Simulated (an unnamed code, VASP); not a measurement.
## ZrO2 (Cubic zirconia): VASP beside the unnamed code

One calculation is typed for both programs; each brings its own data sets. How far apart do they land? The cell is taken from a series of runs on this material, whose earlier steps may have relaxed, scaled, displaced or heated it; both programs get it as it stands.

Main program and level: unnamed code; plane waves, with VASP 6.6.1 beside it; LDA.

## 1. The starting structure

The structure is cubic, space group Fm-3m (No. 225). Conventional cell: a = 4.959 Å, b = 4.959 Å, c = 4.959 Å, α = 90.00°, β = 90.00°, γ = 90.00°. Nearest to O lie 4 Zr at 2.15 Å. Nearest to Zr lie 8 O at 2.15 Å. Farther neighbours and most contacts between anions are not listed.

## 2. VASP: zone-centre phonons, LDA

Second derivatives magnify differences that forces hide, and they need a tight electronic threshold.

Lines of VASP's logs that name or quote its potential files are left out.

Input file INCAR:

```
SYSTEM = ZrO2
PREC = Accurate
ENCUT = 600
EDIFF = 1E-08
NELM = 120
ISMEAR = 0
SIGMA = 0.01
LREAL = .FALSE.
ALGO = Normal
GGA = CA
NBANDS = 18
LASPH = .TRUE.
LORBIT = 11
LWAVE = .FALSE.
LCHARG = .FALSE.
ISIF = 2
IBRION = 8
LEPSILON = .TRUE.
GGA_COMPAT = .FALSE.
EFERMI = MIDGAP
KPAR = 2
```

Input file POSCAR:

```
ZrO2
1.0
    0.0000000000      2.4792700450      2.4792700450
    2.4792700450      0.0000000000      2.4792700450
    2.4792700450      2.4792700450      0.0000000000
O Zr
2 1
Direct
    0.2500000000      0.2500000000      0.2500000000
    0.7500000000      0.7500000000      0.7500000000
    0.0000000000      0.0000000000      0.0000000000
```

Input file KPOINTS:

```
Automatic mesh
0
Gamma
8 8 8
0 0 0
```

PAW data sets: O and Zr_sv (LDA family, release 64).

Run with:

```sh
$ mpirun -np 2 vasp_std
```

Numbers of over 12 decimals in the logs are rounded to 6 here.

Log:

```text
[banner, memory and clock lines left out]
running    2 mpi-ranks, on    1 nodes
 distrk:  each k-point on    1 cores,    2 groups
 distr:  one band on    1 cores,    1 groups

 POSCAR found type information on POSCAR O Zr
 POSCAR found :  2 types and       3 ions
 LDA part: xc-table for (Slater(with rela. corr.)+CA(PZ))
 , standard interpolation
 POSCAR, INCAR and KPOINTS ok, starting setup
 FFT: planning ... GRIDC
 FFT: planning ... GRID_SOFT
 FFT: planning ... GRID
 WAVECAR not read
 entering main loop
       N       E                     dE             d eps       ncg     rms          rms(c)
DAV:   1     0.198272494529E+03    0.19827E+03   -0.15720E+04  1044   0.154E+03
DAV:   2    -0.276587391816E+02   -0.22593E+03   -0.21972E+03  1276   0.381E+02
DAV:   3    -0.370841280097E+02   -0.94254E+01   -0.93802E+01  1416   0.751E+01
DAV:   4    -0.373666703189E+02   -0.28254E+00   -0.28239E+00  1394   0.102E+01
DAV:   5    -0.373709152281E+02   -0.42449E-02   -0.42447E-02  1338   0.128E+00    0.290E+01
DAV:   6    -0.314422170582E+02    0.59287E+01   -0.23873E+01  1090   0.416E+01    0.108E+01
DAV:   7    -0.313743816545E+02    0.67835E-01   -0.12433E+00  1372   0.819E+00    0.838E+00
DAV:   8    -0.313237785604E+02    0.50603E-01   -0.23096E-01  1110   0.452E+00    0.148E+00
DAV:   9    -0.313172134634E+02    0.65651E-02   -0.38180E-02  1152   0.145E+00    0.492E-01
DAV:  10    -0.313172201340E+02   -0.66705E-05   -0.43012E-03  1076   0.678E-01    0.266E-01
DAV:  11    -0.313171346323E+02    0.85502E-04   -0.79991E-04  1062   0.288E-01    0.596E-02
DAV:  12    -0.313171182637E+02    0.16369E-04   -0.74453E-05  1184   0.783E-02    0.126E-02
DAV:  13    -0.313171181481E+02    0.11569E-06   -0.23669E-06  1252   0.145E-02    0.543E-03
DAV:  14    -0.313171180843E+02    0.63733E-07   -0.21456E-07  1344   0.376E-03    0.427E-03
DAV:  15    -0.313171180693E+02    0.15033E-07   -0.45413E-08  1106   0.227E-03    0.377E-04
DAV:  16    -0.313171180692E+02    0.50932E-10   -0.38944E-09   528   0.530E-04
   1 F= -.31317118E+02 E0= -.31317118E+02  d E =0.000000E+00
 Linear response reoptimize wavefunctions to high precision
DAV:   1    -0.313171180693E+02   -0.10732E-09   -0.27027E-09   960   0.339E-04
DAV:   2    -0.313171180693E+02    0.23647E-10   -0.94585E-11   528   0.579E-05
 Linear response G [H, r] |phi>, progress :
  Direction:   1
       N       E                     dE             d eps       ncg     rms
RMM:   1    -0.905217896522E+02   -0.90522E+02    0.73489E+02  2332   0.162E+02
RMM:   2    -0.917945985551E+02   -0.12728E+01   -0.21423E+01  1873   0.300E+01
RMM:   3    -0.934563405589E+02   -0.16617E+01   -0.10652E+01  2314   0.101E+01
RMM:   4    -0.936326319827E+02   -0.17629E+00   -0.13486E+00  2458   0.394E+00
RMM:   5    -0.936754121698E+02   -0.42780E-01   -0.24674E-01  2486   0.142E+00
RMM:   6    -0.936828235240E+02   -0.74114E-02   -0.67811E-02  2474   0.583E-01
RMM:   7    -0.936840917381E+02   -0.12682E-02    0.33428E-01  2421   0.246E-01
RMM:   8    -0.936853369174E+02   -0.12452E-02    0.26973E-01  2422   0.117E-01
RMM:   9    -0.936849499495E+02    0.38697E-03    0.17935E-01  2448   0.593E-02
RMM:  10    -0.936846370367E+02    0.31291E-03    0.11731E-01  2425   0.314E-02
RMM:  11    -0.936845816537E+02    0.55383E-04    0.84979E-02  2403   0.173E-02
RMM:  12    -0.936844914565E+02    0.90197E-04    0.56924E-02  2359   0.989E-03
RMM:  13    -0.936844655333E+02    0.25923E-04    0.42095E-02  2260   0.587E-03
RMM:  14    -0.936844451590E+02    0.20374E-04    0.27999E-02  2116   0.357E-03
[...]
RMM:  19    -0.936844226895E+02   -0.36206E-06    0.48350E-03  1501   0.685E-04
RMM:  20    -0.936844242873E+02   -0.15978E-05    0.32741E-03  1428   0.589E-04
RMM:  21    -0.936844214580E+02    0.28293E-05    0.24088E-03  1361   0.527E-04
RMM:  22    -0.936844208463E+02    0.61177E-06    0.16457E-03  1326   0.497E-04
RMM:  23    -0.936844172993E+02    0.35470E-05    0.13640E-03  1296   0.467E-04
RMM:  24    -0.936844227201E+02   -0.54208E-05    0.76343E-04  1271   0.459E-04
RMM:  25    -0.936844217788E+02    0.94135E-06    0.57648E-04  1242   0.443E-04
RMM:  26    -0.936844219307E+02   -0.15190E-06    0.38884E-04  1227   0.444E-04
 Linear response G [H, r] |phi>, progress :
  Direction:   2
       N       E                     dE             d eps       ncg     rms
RMM:   1    -0.881958141978E+02   -0.88196E+02    0.73447E+02  2316   0.160E+02
RMM:   2    -0.891539326539E+02   -0.95812E+00   -0.17831E+01  1869   0.289E+01
RMM:   3    -0.907404977181E+02   -0.15866E+01   -0.98388E+00  2318   0.946E+00
RMM:   4    -0.909252510424E+02   -0.18475E+00   -0.13307E+00  2444   0.369E+00
[...]
change of polarisation eV/A/(eV/A) component  1 :     0.806     0.005    -0.005
 dielectric tensor                  component  1 :     5.782     0.028    -0.029
 Linear response to external field, progress :
  Direction:   2
       N       E                     dE             d eps       ncg     rms          rms(c)
RMM:   1    -0.402452149040E+00   -0.40245E+00   -0.16265E+00  4653   0.388E+00
RMM:   2    -0.416688691233E+00   -0.14237E-01   -0.31394E-02  3962   0.839E-01    0.923E-01
RMM:   3    -0.409104882347E+00    0.75838E-02   -0.15638E-02  3913   0.778E-01    0.507E-01
RMM:   4    -0.415506881630E+00   -0.64020E-02   -0.84210E-03  3991   0.727E-01    0.115E-01
[...]
N       E                     dE             d eps       ncg     rms          rms(c)
RMM:   1    -0.402477818791E+00   -0.40248E+00   -0.16267E+00  4656   0.388E+00
RMM:   2    -0.416686073988E+00   -0.14208E-01   -0.31367E-02  3961   0.839E-01    0.923E-01
RMM:   3    -0.409106453231E+00    0.75796E-02   -0.15619E-02  3906   0.778E-01    0.507E-01
RMM:   4    -0.415478595506E+00   -0.63721E-02   -0.84138E-03  3986   0.727E-01    0.115E-01
RMM:   5    -0.418499974623E+00   -0.30214E-02   -0.30275E-03  4511   0.254E-01    0.297E-02
RMM:   6    -0.418853118914E+00   -0.35314E-03   -0.62230E-04  4710   0.102E-01    0.210E-02
RMM:   7    -0.419144894285E+00   -0.29178E-03   -0.17011E-04  4654   0.486E-02    0.387E-03
RMM:   8    -0.419116732717E+00    0.28162E-04   -0.96292E-05  4811   0.219E-02    0.293E-03
RMM:   9    -0.419137348959E+00   -0.20616E-04   -0.77598E-05  4888   0.108E-02    0.984E-04
RMM:  10    -0.419145172723E+00   -0.78238E-05   -0.44481E-05  4969   0.522E-03    0.570E-04
RMM:  11    -0.419151411072E+00   -0.62383E-05   -0.30447E-05  4790   0.286E-03    0.725E-05
RMM:  12    -0.419150782225E+00    0.62885E-06   -0.17440E-05  4815   0.148E-03    0.101E-04
RMM:  13    -0.419151059363E+00   -0.27714E-06   -0.11769E-05  4352   0.805E-04    0.101E-04
RMM:  14    -0.419151182224E+00   -0.12286E-06   -0.68501E-06  3823   0.446E-04    0.106E-04
RMM:  15    -0.419150982226E+00    0.20000E-06   -0.47785E-06  3380   0.264E-04    0.171E-04
RMM:  16    -0.419151855823E+00   -0.87360E-06   -0.28370E-06  3926   0.282E-04    0.547E-05
RMM:  17    -0.419151886887E+00   -0.31064E-07   -0.19508E-06  2594   0.117E-04    0.481E-05
RMM:  18    -0.419151542682E+00    0.34420E-06   -0.11907E-06  3106   0.109E-04    0.329E-05
RMM:  19    -0.419151631562E+00   -0.88879E-07   -0.82068E-07  2058   0.649E-05    0.170E-05
RMM:  20    -0.419151672630E+00   -0.41068E-07   -0.49158E-07  1971   0.550E-05    0.106E-05
RMM:  21    -0.419151747888E+00   -0.75258E-07   -0.34246E-07  2007   0.527E-05    0.646E-06
 change of polarisation eV/A/(eV/A) component  3 :     0.002     0.006     0.806
 dielectric tensor                  component  3 :     0.013     0.037     5.782
 Linear response DOF=           2
 Linear response progress:
  Degree of freedom:   1/  2
       N       E                     dE             d eps       ncg     rms          rms(c)
RMM:   1    -0.371690110413E+00   -0.37169E+00    0.16720E-01  7779   0.359E+00
RMM:   2    -0.358222860414E+00    0.13467E-01   -0.10680E-02  6378   0.698E-01    0.237E-01
RMM:   3    -0.359726994242E+00   -0.15041E-02   -0.24243E-03  6827   0.268E-01    0.126E-01
RMM:   4    -0.361661098933E+00   -0.19341E-02   -0.95161E-04  6708   0.185E-01    0.252E-02
RMM:   5    -0.361797726333E+00   -0.13663E-03   -0.37227E-04  7964   0.670E-02    0.712E-03
RMM:   6    -0.361830668960E+00   -0.32943E-04   -0.50869E-05  8203   0.246E-02    0.486E-03
RMM:   7    -0.361811438120E+00    0.19231E-04   -0.10605E-05  7925   0.113E-02    0.141E-03
RMM:   8    -0.361824788520E+00   -0.13350E-04   -0.14589E-06  8148   0.527E-03    0.695E-04
RMM:   9    -0.361830069433E+00   -0.52809E-05   -0.83520E-06  8445   0.260E-03    0.207E-04
RMM:  10    -0.361829639035E+00    0.43040E-06   -0.46360E-06  8600   0.123E-03    0.780E-05
RMM:  11    -0.361829172247E+00    0.46679E-06   -0.19250E-06  8779   0.624E-04    0.449E-05
RMM:  12    -0.361829332743E+00   -0.16050E-06   -0.17771E-06  8573   0.316E-04    0.208E-05
RMM:  13    -0.361829440528E+00   -0.10778E-06   -0.51736E-07  8695   0.172E-04    0.665E-06
RMM:  14    -0.361829408495E+00    0.32033E-07   -0.55185E-07  8675   0.940E-05    0.650E-06
RMM:  15    -0.361829433077E+00   -0.24582E-07   -0.18808E-07  8557   0.531E-05    0.216E-06
RMM:  16    -0.361829444330E+00   -0.11254E-07   -0.19280E-07  8463   0.308E-05    0.797E-07
RMM:  17    -0.361829442381E+00    0.19498E-08   -0.51153E-08  8152   0.178E-05    0.133E-06
 first order change of Fermi-energy   0.40743E-04
 force on displaced ion       1 direction 1 : -13.489   0.000   0.000
 Born effective charge ion    1 direction 1 :  -2.878   0.000   0.000
 Linear response progress:
  Degree of freedom:   2/  2
       N       E                     dE             d eps       ncg     rms          rms(c)
RMM:   1    -0.707861568086E+00   -0.70786E+00    0.18781E+00  2638   0.123E+01
RMM:   2    -0.661787795903E+00    0.46074E-01   -0.96592E-02  3278   0.220E+00    0.213E-01
RMM:   3    -0.663942495100E+00   -0.21547E-02   -0.30799E-02  3816   0.640E-01    0.801E-02
RMM:   4    -0.665641321824E+00   -0.16988E-02   -0.90039E-03  4822   0.276E-01    0.430E-02
RMM:   5    -0.665961229018E+00   -0.31991E-03   -0.72700E-04  4788   0.992E-02    0.120E-02
RMM:   6    -0.665943496418E+00    0.17733E-04   -0.13572E-04  4957   0.421E-02    0.359E-03
RMM:   7    -0.665922992450E+00    0.20504E-04   -0.30802E-05  4983   0.191E-02    0.126E-03
RMM:   8    -0.665921186097E+00    0.18064E-05   -0.56057E-05  5042   0.918E-03    0.822E-04
RMM:   9    -0.665922327452E+00   -0.11414E-05   -0.36995E-05  4914   0.519E-03    0.278E-04
RMM:  10    -0.665923311874E+00   -0.98442E-06   -0.22042E-05  5038   0.292E-03    0.211E-04
RMM:  11    -0.665923808354E+00   -0.49648E-06   -0.19123E-05  5122   0.180E-03    0.148E-04
RMM:  12    -0.665923421252E+00    0.38710E-06   -0.13647E-05  5137   0.115E-03    0.211E-04
RMM:  13    -0.665924288800E+00   -0.86755E-06   -0.11016E-05  4848   0.825E-04    0.112E-04
RMM:  14    -0.665925039201E+00   -0.75040E-06   -0.85496E-06  5217   0.556E-04    0.104E-04
[...]
RMM:  25    -0.665928261101E+00   -0.10768E-08   -0.71199E-07  4145   0.257E-05    0.169E-06
RMM:  26    -0.665928273636E+00   -0.12535E-07   -0.56514E-07  3424   0.204E-05    0.191E-06
RMM:  27    -0.665928275053E+00   -0.14176E-08   -0.45829E-07  2944   0.163E-05    0.247E-06
RMM:  28    -0.665928268016E+00    0.70374E-08   -0.36508E-07  2748   0.132E-05    0.318E-06
RMM:  29    -0.665928275345E+00   -0.73288E-08   -0.29552E-07  2586   0.109E-05    0.331E-06
RMM:  30    -0.665928265476E+00    0.98688E-08   -0.23540E-07  2537   0.894E-06    0.390E-06
RMM:  31    -0.665928273317E+00   -0.78409E-08   -0.19054E-07  2419   0.749E-06    0.387E-06
RMM:  32    -0.665928282436E+00   -0.91195E-08   -0.15208E-07  2948   0.649E-06    0.380E-06
 first order change of Fermi-energy  -0.27657E-04
 force on displaced ion       3 direction 1 :  -8.579   0.000   0.000
 Born effective charge ion    3 direction 1 :   5.756   0.000   0.000
 Born effective charges drift removed
 Linear response finished
```

Hardware: 2 MPI ranks of Intel Xeon 6975P-C (Granite Rapids), shared host.

(Part 1 of 2 ends here.)

[Lines on the potential files, build, host, timing and source positions are cut from VASP's logs without a mark.]

[Logs are printed without paths, hosts, clocks, repeated set-up lines and the standing remarks that a program may print on its own settings, such as how far it seeks lower states.]

[Hosts, paths, dates, database ids (printed as entryN), source tags and the programs' standing remarks are cut or masked in the printed files.]

[VASP runs that did not converge can be left out without a line of their own.]
